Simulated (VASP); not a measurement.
# Sr (P6_3/mmc) in VASP: single point with PBEsol

Aim: the single point of Sr with PBEsol.

Everything below comes from runs of VASP 6.6.1. Logs are shortened: lines on timing, memory, paths and dates and some standing lists are left out, and cuts for length are marked.

### Step 1. The crystal as given

The structure is hexagonal, space group P6_3/mmc (No. 194). Conventional cell: a = 4.301 Å, b = 4.301 Å, c = 14.185 Å, α = 90.00°, β = 90.00°, γ = 120.00°. Sr (site symmetry -3m) has 12 Sr at 4.30 to 4.33 Å as nearest neighbours. Sr (site symmetry -6m2) is surrounded by 12 Sr at 4.30 to 4.33 Å.

This isn't the form of Sr at room conditions, which is fcc.

### Step 2. Single point, PBEsol

Input file INCAR:

```
SYSTEM = Sr
PREC     = Accurate       ! precision mode
ENCUT    = 520            ! plane-wave cutoff, eV
EDIFF    = 1E-6           ! SCF threshold, eV
ISMEAR   = 0              ! smearing method
SIGMA    = 0.1            ! smearing width, eV
LREAL    = .False.        ! projectors in reciprocal space
LASPH    = .True.         ! aspherical terms in the spheres
NELM     = 100            ! most SCF steps
ALGO     = Normal         ! electronic algorithm
ISIF     = 2              ! what is computed and relaxed
LWAVE    = .False.        ! write WAVECAR
LCHARG   = .True.         ! write CHGCAR
GGA      = PS             ! functional
LELF     = .True.         ! ELF
LVHAR    = .True.       
NBANDS   = 28             ! bands
```

Input file KPOINTS:

```
regular mesh
0
Gamma
  6 6 2
  0 0 0
```

Input file POSCAR:

```
Sr
1.0
    4.3012039400      0.0000000000      0.0000000000
   -2.1506019700      3.7249518800      0.0000000000
    0.0000000000      0.0000000000     14.1848241900
Sr
4
Direct
    0.0000000000      0.0000000000      0.0000000000
    0.3333333300      0.6666666700      0.2500000000
    0.0000000000      0.0000000000      0.5000000000
    0.6666666700      0.3333333300      0.7500000000
```

Potentials or basis: VASP PAW PBE potentials, release 64 (Sr_sv).

Command:

```bash
$ cat potpaw_PBE.64/Sr_sv/POTCAR > POTCAR
$ mpirun -np 1 vasp_std > vasp.out
```

OUTCAR:

```text
SYSTEM = Sr
   PREC = Accurate
   ENCUT = 520
   EDIFF = 1E-6
   ISMEAR = 0
   LREAL = .False.
   LASPH = .True.
   NELM = 100
   ISIF = 2
   GGA = PS

 ion  position               nearest neighbor table
   1  0.000  0.000  0.000-   2 4.33   4 4.33   4 4.33   2 4.33   4 4.33   2 4.33
   2  0.333  0.667  0.250-   1 4.33   3 4.33   1 4.33   3 4.33   1 4.33   3 4.33
   3  0.000  0.000  0.500-   2 4.33   4 4.33   4 4.33   2 4.33   4 4.33   2 4.33
   4  0.667  0.333  0.750-   1 4.33   3 4.33   1 4.33   3 4.33   1 4.33   3 4.33

  LATTYP: Found a hexagonal cell.
 ALAT       =     4.3012039400
 C/A-ratio  =     3.2978729648

  Lattice vectors:

 A1 = (   4.3012039400,   0.0000000000,   0.0000000000)
 A2 = (  -2.1506019700,   3.7249518800,   0.0000000000)
 A3 = (   0.0000000000,   0.0000000000,  14.1848241900)

Analysis of symmetry for initial positions (statically):
=====================================================================
 Subroutine PRICEL returns:
 Original cell was already a primitive cell.

 Routine SETGRP: Setting up the symmetry group for a
 hexagonal supercell.

 Subroutine GETGRP returns: Found 24 space group operations
 (whereof 12 operations were pure point group operations)
 out of a pool of 24 trial point group operations.

The static configuration has the point symmetry D_3d.
 The point group associated with its full space group is D_6h.

Analysis of symmetry for dynamics (positions and initial velocities):
=====================================================================
 Subroutine PRICEL returns:
 Original cell was already a primitive cell.

 Routine SETGRP: Setting up the symmetry group for a
 hexagonal supercell.

 Subroutine GETGRP returns: Found 24 space group operations
 (whereof 12 operations were pure point group operations)
 out of a pool of 24 trial point group operations.

The dynamic configuration has the point symmetry D_3d.
 The point group associated with its full space group is D_6h.

 Subroutine INISYM returns: Found 24 space group operations
 (whereof 12 operations are pure point group operations),
 and found     1 'primitive' translations

----------------------------------------------------------------------------------------

                                     Primitive cell

  volume of cell :     227.2661

[... 79 lines left out ...]
   ENCUT  =  520.0 eV  38.22 Ry    6.18 a.u.   8.00  8.00 26.37*2*pi/ulx,y,z
   NELM   =    100;   NELMIN=  2; NELMDL= -5     # of ELM steps
   EDIFF  = 0.1E-05   stopping-criterion for ELM
   LREAL  =      F    real-space projection
   EDIFFG = 0.1E-04   stopping-criterion for IOM
   NSW    =      0    number of steps for IOM
   IBRION =     -1    ionic relax: 0-MD 1-quasi-New 2-CG
   NFREE  =      0    steps in history (QN), initial steepest desc. (CG)
   ISIF   =      2    stress and relaxation
   ISYM   =      2    0-nonsym 1-usesym 2-fastsym
   POTIM  = 0.5000    time-step for ionic-motion
   TEBEG  =    0.0;   TEEND  =   0.0 temperature during run
   PSTRESS=    0.0 pullay stress
   NELECT =      40.0000    total number of electrons
   NUPDOWN=      -1.0000    fix difference up-down
   EMIN   =  10.00;   EMAX   =-10.00  energy-range for DOS
   EFERMI =   0.00;   METHOD = LEGACY
   ISMEAR =     0;   SIGMA  =   0.10  broadening in eV -4-tet -1-fermi 0-gaus
   EFERMI_NEDOS =   21; number of points for ismear=-14 and -15
   IALGO  =     38    algorithm
   IMIX   =      4    mixing-type and parameters
     AMIX     =   0.40;   BMIX     =  1.00
     AMIX_MAG =   1.60;   BMIX_MAG =  1.00
  volume/ion in A,a.u.               =      56.82       383.42
  Fermi-wavevector in a.u.,A,eV,Ry     =   0.917452  1.733733 11.452267  0.841718
  Thomas-Fermi vector in A             =   2.042422
   LORBIT       =      0    0 simple, 1 ext, 2 COOP (PROOUT), +10 PAW based schemes
   GGA     = PS    functional components
   LHFCALC =     F    Hartree Fock is set to
   AEXX    =    0.0000 exact exchange contribution
   IVDW    =     0    specifies the selected vdW correction
   LEPSILON=     F    determine dielectric tensor
   LRPA    =     F    only Hartree local field effects (RPA)
 non-spin polarized calculation
 Gauss-broadening in eV      SIGMA  =   0.10
  energy-cutoff  :      520.00
  volume of cell :      227.27
 maximum number of plane-waves:      6156
 NGX is ok and might be reduce to    32
   NGX = 15   NGY = 15   NGZ = 53

 number of electron      40.0000001 magnetization

 Free energy of the ion-electron system (eV)
  ---------------------------------------------------
  ext. energy  EPLUGINS =         0.00000000
  ---------------------------------------------------
  free energy    TOTEN  =        -7.25824616 eV

  energy without entropy =       -7.21672988  energy(sigma->0) =       -7.23748802

 E-fermi :   1.3936     XC(G=0):  -7.3312

 val. band max:        1.3898650652   @ k =   0.0000   0.0000   0.0000
 cond. band min:       1.3971982123   @ k =   0.3333   0.0000   0.0000
 fundamental gap:      0.0073331471
 Fermi energy:         1.3935689411

 k-point     1 :       0.0000    0.0000    0.0000
  band No.  band energies     occupation
      1     -35.2096      2.00000
      2     -35.2056      2.00000
      3     -35.2013      2.00000
      4     -35.1973      2.00000
      5     -17.2858      2.00000
      6     -17.2040      2.00000
[... 423 lines left out ...]
     27       2.3261      0.00000
     28       2.3261      0.00000

------------------------ aborting loop because EDIFF is reached ----------------------------------------

  FORCE on cell =-STRESS in cart. coord.  units (eV):
  Direction    XX          YY          ZZ          XY          YZ          ZX
  --------------------------------------------------------------------------------------
  -------------------------------------------------------------------------------------
  Total       -1.2178377     -1.2178377     -1.2625342     -0.0000000      0.0000000      0.0000000
  in kB       -8.5854951     -8.5854951     -8.9005954     -0.0000000      0.0000000      0.0000000
  external PRESSURE =      -8.6905285 kB  Pullay stress =       0.0000000 kB

 VOLUME and BASIS-vectors are now :
 -----------------------------------------------------------------------------
  energy-cutoff  :      520.00
  volume of cell :      227.27
      direct lattice vectors                 reciprocal lattice vectors
     4.301203940  0.000000000  0.000000000     0.232493045  0.134229922  0.000000000
    -2.150601970  3.724951880  0.000000000     0.000000000  0.268459844  0.000000000
     0.000000000  0.000000000 14.184824190     0.000000000  0.000000000  0.070497878

 POSITION                                       TOTAL-FORCE (eV/Angst)
 -----------------------------------------------------------------------------------
      0.00000      0.00000      0.00000        -0.000000      0.000000     -0.000000
     -0.00000      2.48330      3.54621         0.000000     -0.000000      0.000000
      0.00000      0.00000      7.09241        -0.000000      0.000000     -0.000000
      2.15060      1.24165     10.63862        -0.000000      0.000000     -0.000000
 -----------------------------------------------------------------------------------
    total drift:                                0.000000     -0.000000      0.000000

  FREE ENERGIE OF THE ION-ELECTRON SYSTEM (eV)
  ---------------------------------------------------
  free  energy   TOTEN  =        -7.2582461631 eV

  energy  without entropy=       -7.2167298824  energy(sigma->0) =       -7.23748802
```

Wall time 46 s (1 thread of Intel Xeon 6975P-C (Granite Rapids), shared host); peak memory 0.33 GiB.

Results:

| Item | Value |
| --- | --- |
| Free energy | -7.2582 eV |
| Pressure | -0.9 GPa |
| Band gap on the k mesh | none (metal or under the smearing width) |

Levels at points of the mesh, in eV from the Fermi level:
```
           k point  band 18  band 19  band 20  band 21  band 22  band 23
(0.00, 0.00, 0.00)    -2.71    -2.71    -1.16     0.00     1.21     1.23
(0.50, 0.00, 0.00)    -0.80    -0.77    -0.57     0.07     0.21     0.31
(0.00, 0.00, 0.50)    -3.38    -1.79    -1.79     0.49     0.49     1.90
(0.50, 0.00, 0.50)    -1.01    -0.62    -0.62     0.11     0.11     0.36
```

Caveat: the PAW data sets were made with another functional, which shifts forces and pressure a little.
